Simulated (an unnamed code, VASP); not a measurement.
# Cross-check of MoWS4 between VASP and the unnamed code, part 2 of 2

Aim: how closely do two programs agree when they are given the same cell, functional and k mesh? Of the first pair: The structure shown is the start of the unnamed-code relaxation below; VASP solves that cell, so the two are compared at the walk's first step.

VASP 6.6.1 and the unnamed code.

So far: Starting point; the unnamed code: relaxation, PBEsol with D3(BJ).

## (3) VASP: single point, PBEsol with D3(BJ), start cell, pair 1

Level of this step: PBEsol with D3(BJ), no spin polarisation; plane waves and PAW (S, Mo_sv, W) (VASP).

The same cell, functional, mesh and smearing now go to VASP, with its own data sets.

Lines of VASP's logs that name or quote its potential files are left out.

INCAR

```
SYSTEM = MoWS4
PREC = Accurate
ENCUT = 520
EDIFF = 1E-06
NELM = 120
ISMEAR = -1
SIGMA = 0.02
LREAL = .FALSE.
ALGO = Normal
GGA = PS
IVDW = 12
NBANDS = 28
LASPH = .TRUE.
LORBIT = 11
LWAVE = .FALSE.
LCHARG = .FALSE.
ISIF = 2
LDIPOL = .TRUE.
IDIPOL = 3
DIPOL = 0.5 0.5 0.5
LVHAR = .TRUE.
GGA_COMPAT = .FALSE.
EFERMI = MIDGAP
NELMDL = -8
KPAR = 2
```

POSCAR

```
MoWS4
1.0
    3.1844800000      0.0000000000      0.0000000000
   -1.5922400000      2.7578410000      0.0000000000
    0.0000000000      0.0000000000     24.6307770000
S Mo W
4 1 1
Direct
    0.3333332729      0.6666665458      0.6955029068
    0.3333332729      0.6666665458      0.5694602732
    0.6666666062      0.3333332125      0.4310825436
    0.6666666062      0.3333332125      0.3044970932
    0.6666666062      0.3333332125      0.6324992914
    0.3333332729      0.6666665458      0.3677940002
```

KPOINTS

```
Automatic mesh
0
Gamma
12 12 1
0 0 0
```

Potentials, in the order of the species: S, Mo_sv and W (PBE family, release 64).

On the command line:

```console
> mpirun -np 2 vasp_std
```

Numbers of over 12 decimals in the logs are rounded to 6 here.

What it wrote:

```text
[banner, memory and clock lines left out]
running    2 mpi-ranks, on    1 nodes
 distrk:  each k-point on    1 cores,    2 groups
 distr:  one band on    1 cores,    1 groups

 POSCAR found type information on POSCAR S MoW
 POSCAR found :  3 types and       6 ions
|                                                                             |
|               ----> ADVICE to this user running VASP <----                  |
|                                                                             |
|     You enforced a specific xc type in the INCAR file but a different       |
|     [... a line on the potential file left out ...]
|     I HOPE YOU KNOW WHAT YOU ARE DOING!                                     |
|                                                                             |

 LDA part: xc-table for (Slater+PW92), standard interpolation
 POSCAR, INCAR and KPOINTS ok, starting setup
 FFT: planning ... GRIDC
 FFT: planning ... GRID_SOFT
 FFT: planning ... GRID
 WAVECAR not read
 entering main loop
       N       E                     dE             d eps       ncg     rms          rms(c)
DAV:   1     0.289067173132E+03    0.28907E+03   -0.21697E+04  1320   0.132E+03
DAV:   2    -0.256649032797E+02   -0.31473E+03   -0.30695E+03  1388   0.287E+02
DAV:   3    -0.507236780764E+02   -0.25059E+02   -0.24697E+02  1268   0.772E+01
DAV:   4    -0.516112575051E+02   -0.88758E+00   -0.88254E+00  1576   0.144E+01
DAV:   5    -0.516314223605E+02   -0.20165E-01   -0.20139E-01  1428   0.211E+00
DAV:   6    -0.516323045656E+02   -0.88221E-03   -0.88187E-03  1672   0.416E-01
DAV:   7    -0.516323240848E+02   -0.19519E-04   -0.19512E-04  1456   0.560E-02
DAV:   8    -0.516323250331E+02   -0.94828E-06   -0.94817E-06  1404   0.106E-02    0.374E+01
DAV:   9    -0.493267427575E+02    0.23056E+01   -0.16331E+01  1236   0.209E+01    0.156E+01
DAV:  10    -0.491341809366E+02    0.19256E+00   -0.84316E+00  1220   0.147E+01    0.915E+00
DAV:  11    -0.487273072868E+02    0.40687E+00   -0.17811E+00  1180   0.738E+00    0.251E+00
DAV:  12    -0.487270587621E+02    0.24852E-03   -0.14547E-01  1472   0.195E+00    0.952E-01
DAV:  13    -0.487223945725E+02    0.46642E-02   -0.14186E-02  1428   0.732E-01    0.413E-01
DAV:  14    -0.487216079893E+02    0.78658E-03   -0.43409E-03  1456   0.340E-01    0.154E-01
[...]
DAV:  20    -0.487215008714E+02   -0.26501E-04   -0.57045E-06  1192   0.846E-03    0.752E-03
DAV:  21    -0.487215185888E+02   -0.17717E-04   -0.47647E-06  1068   0.733E-03    0.313E-03
DAV:  22    -0.487215284840E+02   -0.98953E-05   -0.12384E-06   948   0.363E-03    0.229E-03
DAV:  23    -0.487215551430E+02   -0.26659E-04   -0.14229E-06   976   0.333E-03    0.153E-03
DAV:  24    -0.487215651463E+02   -0.10003E-04   -0.18689E-07   808   0.152E-03    0.140E-03
DAV:  25    -0.487215745247E+02   -0.93784E-05   -0.30084E-07   832   0.157E-03    0.818E-04
DAV:  26    -0.487215840690E+02   -0.95443E-05   -0.67413E-07   916   0.185E-03    0.329E-04
DAV:  27    -0.487215848602E+02   -0.79119E-06   -0.35139E-08   676   0.648E-04
   1 F= -.50478601E+02 E0= -.50478601E+02  d E =-.219494E-14
```

Hardware: 2 MPI ranks of Intel Xeon Platinum 8488C (Sapphire Rapids), shared host.

Parts of OUTCAR (step 3):

```text
ion  position               nearest neighbor table
   1  0.333  0.667  0.696-   5 2.41   5 2.41   5 2.41
   2  0.333  0.667  0.569-   5 2.41   5 2.41   5 2.41
   3  0.667  0.333  0.431-   6 2.41   6 2.41   6 2.41
   4  0.667  0.333  0.304-   6 2.41   6 2.41   6 2.41
   5  0.667  0.333  0.632-   1 2.41   1 2.41   1 2.41   2 2.41   2 2.41   2 2.41
   6  0.333  0.667  0.368-   3 2.41   3 2.41   3 2.41   4 2.41   4 2.41   4 2.41

  LATTYP: Found a hexagonal cell.
 ALAT       =     3.1844800000
 C/A-ratio  =     7.7346307717

 Subroutine GETGRP returns: Found  6 space group operations
 (whereof  6 operations were pure point group operations)

The static configuration has the point symmetry C_3v.

 Found     19 irreducible k-points:

   k-points           NKPTS =     19   k-points in BZ     NKDIM =     19   number of bands    NBANDS=     28

   dimension x,y,z NGX =    24 NGY =   24 NGZ =  192
   dimension x,y,z NGXF=    48 NGYF=   48 NGZF=  384

   ENCUT  =  520.0 eV  38.22 Ry    6.18 a.u.   5.92  5.92 45.80*2*pi/ulx,y,z

   NELECT =      44.0000    total number of electrons

 k-points in reciprocal lattice and weights: Automatic mesh
   0.00000000  0.00000000  0.00000000       0.007
   0.08333333  0.00000000  0.00000000       0.042
   0.16666667  0.00000000  0.00000000       0.042
   0.25000000  0.00000000  0.00000000       0.042
   0.33333333  0.00000000  0.00000000       0.042
   0.41666667 -0.00000000  0.00000000       0.042
   0.50000000  0.00000000  0.00000000       0.021
   0.08333333  0.08333333  0.00000000       0.042
   0.16666667  0.08333333  0.00000000       0.083
[...]
0.33333333  0.25000000  0.00000000       0.083
   0.33333333  0.33333333  0.00000000       0.014

 dipolmoment           0.000000      0.000000      0.000955 electrons x Angstroem

 average (electrostatic) potential at core
       1 -91.2409       2 -91.2506       3 -91.2270       4 -91.2173       5 -81.3233
       6 -45.1567

 E-fermi :   1.0328

 k-point     1 :       0.0000    0.0000    0.0000
  band No.  band energies     occupation
    ...
     18      -1.4480      2.00000
     19      -1.4480      2.00000
     20      -1.4161      2.00000
     21      -0.0669      2.00000
     22       0.4306      2.00000
     23       2.7704      0.00000
     24       2.7704      0.00000
     25       3.0544      0.00000
     26       3.0544      0.00000
     27       3.0920      0.00000
    ...

 k-point     2 :       0.0833    0.0000    0.0000
  band No.  band energies     occupation
    ...
     18      -1.6280      2.00000
     19      -1.3197      2.00000
     20      -1.0052      2.00000
     21      -0.1004      2.00000
     22       0.3143      2.00000
     23       2.6373      0.00000
     24       2.7901      0.00000
     25       2.9354      0.00000
     26       2.9546      0.00000
     27       2.9854      0.00000
    ...

 k-point     3 :       0.1667    0.0000    0.0000
  band No.  band energies     occupation
    ...
     18      -2.0475      2.00000
     19      -1.2858      2.00000
     20      -0.9344      2.00000
     21      -0.2964      2.00000
     22      -0.0867      2.00000
     23       2.3186      0.00000
     24       2.5453      0.00000
     25       2.6590      0.00000
     26       2.7418      0.00000
     27       2.9469      0.00000
    ...

 Edisp (eV)   -1.75702

  Total      -4.72192    -4.72193    -2.30886     0.00000     0.00000     0.00000
  in kB     -34.97388   -34.97389   -17.10107     0.00000     0.00000     0.00000
  external pressure =      -29.02 kB  Pullay stress =        0.00 kB

  energy-cutoff  :      520.00
  volume of cell :      216.31
      direct lattice vectors                 reciprocal lattice vectors
     3.184480000  0.000000000  0.000000000     0.314023012  0.181301243  0.000000000
    -1.592240000  2.757841000  0.000000000     0.000000000  0.362602485  0.000000000
     0.000000000  0.000000000 24.630777000     0.000000000  0.000000000  0.040599612

 POSITION                                       TOTAL-FORCE (eV/Angst)
 -----------------------------------------------------------------------------------
      0.00000      1.83856     17.13078        -0.000000      0.000000     -0.225238
      0.00000      1.83856     14.02625         0.000000     -0.000000      0.112678
      1.59224      0.91928     10.61790         0.000000     -0.000000     -0.090326
      1.59224      0.91928      7.50000        -0.000000     -0.000000      0.216278
      1.59224      0.91928     15.57895         0.000000      0.000000     -0.077417
      0.00000      1.83856      9.05905        -0.000000     -0.000000      0.064025
 -----------------------------------------------------------------------------------
    total drift:                                0.000001      0.001279     -0.000094

  FREE ENERGIE OF THE ION-ELECTRON SYSTEM (eV)
  ---------------------------------------------------
  free  energy   TOTEN  =       -50.4786012858 eV

  energy  without entropy=      -50.4786012858  energy(sigma->0) =      -50.47860129

 vacuum level on the upper side and lower side of the slab         5.966         5.946

 total charge
# of ion       s       p       d       tot
------------------------------------------
    1        1.356   2.321   0.000   3.677
    2        1.357   2.318   0.000   3.675
    3        1.352   2.339   0.000   3.691
    4        1.352   2.341   0.000   3.693
    5        2.293   6.219   3.953  12.466
    6        0.560   0.706   4.268   5.534
--------------------------------------------------
tot          8.271  16.245   8.221  32.737

[... 3 further parts left out ...]
```

This run has no spin polarisation, so a moment on Mo and W, if there is one, isn't seen. The data set W keeps the semicore shell frozen, which is cheaper and a little less accurate.

## (4) Differences

Known differences besides the potentials themselves: the data sets hold 52 valence electrons in the unnamed code (on its default PAW (the set named soft_2) files) and 44 in VASP; the cutoff is 420 eV in the unnamed code and 520 eV in VASP; the unnamed code makes its cores anew for this functional, VASP keeps those of its PBE data sets. Total energies have different zeros and are not compared.

Forces (eV/Å; atoms numbered as in POSCAR):

```
atom       unnamed x, y, z          VASP x, y, z
  S1  0.000, 0.000, -0.228  0.000, 0.000, -0.225
  S2   0.000, 0.000, 0.115   0.000, 0.000, 0.113
  S3  0.000, 0.000, -0.061  0.000, 0.000, -0.090
  S4   0.000, 0.000, 0.187   0.000, 0.000, 0.216
 Mo5  0.000, 0.000, -0.078  0.000, 0.000, -0.077
  W6   0.000, 0.000, 0.065   0.000, 0.000, 0.064
```

The forces differ by 9.7 meV/Å r.m.s., which is 11.5 % of the r.m.s. force of 0.084 eV/Å (both taken over all components). Where the cell holds vacuum, a pressure given here is an average over it and none of the material.

## (5) the unnamed code: relaxation, PBEsol with D3(BJ)

This run makes the geometry at which the two programs are then compared.

The structure compared here is the end of the unnamed-code relaxation.

This is the run of step 2 again, met here at its other cell.

## (6) VASP: single point, PBEsol with D3(BJ), cell relaxed in part, pair 2

The same cell, functional, mesh and smearing now go to VASP, with its own data sets.

INCAR, as its differences from that of step 3:

```diff
@@ -2,3 +2,3 @@
 PREC = Accurate
-ENCUT = 520
+ENCUT = 600
 EDIFF = 1E-06
```

POSCAR

```
MoWS4
1.0
    3.1159313288      0.0000000003      0.0000000000
   -1.5579656647      2.6984756871      0.0000000000
    0.0000000000      0.0000000000     24.6307773745
S Mo W
4 1 1
Direct
    0.3333333334      0.6666666666      0.6828535959
    0.3333333334      0.6666666666      0.5560642950
    0.6666666667      0.3333333333      0.4446783409
    0.6666666667      0.3333333333      0.3169629023
    0.6666666667      0.3333333333      0.6194463207
    0.3333333334      0.6666666666      0.3808305893
```

KPOINTS is that of step 3.

On the command line:

```console
> mpirun -np 2 vasp_std
```

What it wrote:

```text
[banner, memory and clock lines left out]
running    2 mpi-ranks, on    1 nodes
[...]
[... a notice as in an earlier step ...]

 LDA part: xc-table for (Slater+PW92), standard interpolation
 POSCAR, INCAR and KPOINTS ok, starting setup
[...]
entering main loop
       N       E                     dE             d eps       ncg     rms          rms(c)
DAV:   1     0.345358713791E+03    0.34536E+03   -0.23116E+04  1280   0.148E+03
DAV:   2    -0.202076934055E+02   -0.36557E+03   -0.35552E+03  1368   0.318E+02
DAV:   3    -0.503098020271E+02   -0.30102E+02   -0.29626E+02  1292   0.857E+01
DAV:   4    -0.513956437083E+02   -0.10858E+01   -0.10804E+01  1596   0.161E+01
[...]
DAV:  25    -0.487117932936E+02   -0.70093E-05   -0.16209E-07   788   0.128E-03    0.737E-04
DAV:  26    -0.487118002880E+02   -0.69944E-05   -0.33865E-07   872   0.130E-03    0.444E-04
DAV:  27    -0.487118010912E+02   -0.80317E-06   -0.17800E-08   620   0.473E-04
   1 F= -.50672563E+02 E0= -.50672563E+02  d E =-.673691E-13
```

Parts of OUTCAR (step 6):

```text
 Edisp (eV)   -1.96076

  Total      -0.05131    -0.05131     0.09328     0.00000    -0.00000     0.00000
  in kB      -0.39697    -0.39697     0.72166     0.00000    -0.00000     0.00000
  external pressure =       -0.02 kB  Pullay stress =        0.00 kB

 POSITION                                       TOTAL-FORCE (eV/Angst)
 -----------------------------------------------------------------------------------
      0.00000      1.79898     16.81921        -0.000000      0.000000      0.024939
      0.00000      1.79898     13.69630         0.000000      0.000000     -0.018414
      1.55797      0.89949     10.95277         0.000000     -0.000000      0.007713
      1.55797      0.89949      7.80704        -0.000000      0.000000     -0.012125
      1.55797      0.89949     15.25744        -0.000000     -0.000000      0.000242
      0.00000      1.79898      9.38015         0.000000      0.000000     -0.002356
 -----------------------------------------------------------------------------------
    total drift:                               -0.000001      0.000000     -0.000145

  FREE ENERGIE OF THE ION-ELECTRON SYSTEM (eV)
  ---------------------------------------------------
  free  energy   TOTEN  =       -50.6725631101 eV

  energy  without entropy=      -50.6725631101  energy(sigma->0) =      -50.67256311

[... 1 part as in an earlier step ...]

[... 2 further parts left out ...]
[key lines of the parts left out:]
E-fermi :   1.5065
```

## (7) Differences

What differs besides the data sets and the points named for the pairs above, as far as they apply: the data sets hold 52 valence electrons in the unnamed code (on its default PAW (the set named soft_2) files) and 44 in VASP; the cutoff is 420 eV in the unnamed code and 600 eV in VASP; the unnamed code's pressure holds a Pulay correction, VASP's none. Total energies have different zeros and are not compared.

Both answers:

```
              quantity  unnamed  VASP  difference
        pressure (GPa)    0.07   0.00       +0.07
gap on the k mesh (eV)   1.076  1.097      -0.021
```

The largest component of a force difference here is 13 meV/Å. A gap on the mesh is an upper bound, since the band edges may lie between its points; neither run holds spin-orbit coupling, which can move the band edges of a compound of W. Where the cell holds vacuum, a pressure given here is an average over it and none of the material.

## (8) Summary of results

- r.m.s. force difference (single point, PBEsol with D3(BJ), start cell, pair 1): 9.7 meV/Å
- difference in gap on the k mesh (single point, PBEsol with D3(BJ), cell relaxed in part, pair 2): -0.021 eV

The r.m.s. force difference is 9.7 meV/Å (single point, PBEsol with D3(BJ), start cell, pair 1), within the 12 meV/Å picked in this series as the mark of a large difference. The data sets hold unlike numbers of valence electrons (52 in the unnamed code and 44 in VASP), so part of the differences may come from the potentials. How closely two codes agree says nothing of how well the functional describes the real material.

[Lines on the potential files, build, host, timing and source positions are cut from VASP's logs without a mark.]

[Logs are printed without paths, hosts, clocks, repeated set-up lines and the standing remarks that a program may print on its own settings, such as how far it seeks lower states.]

[Hosts, paths, dates, database ids (printed as entryN), source tags and the programs' standing remarks are cut or masked in the printed files.]

[VASP runs that did not converge can be left out without a line of their own.]
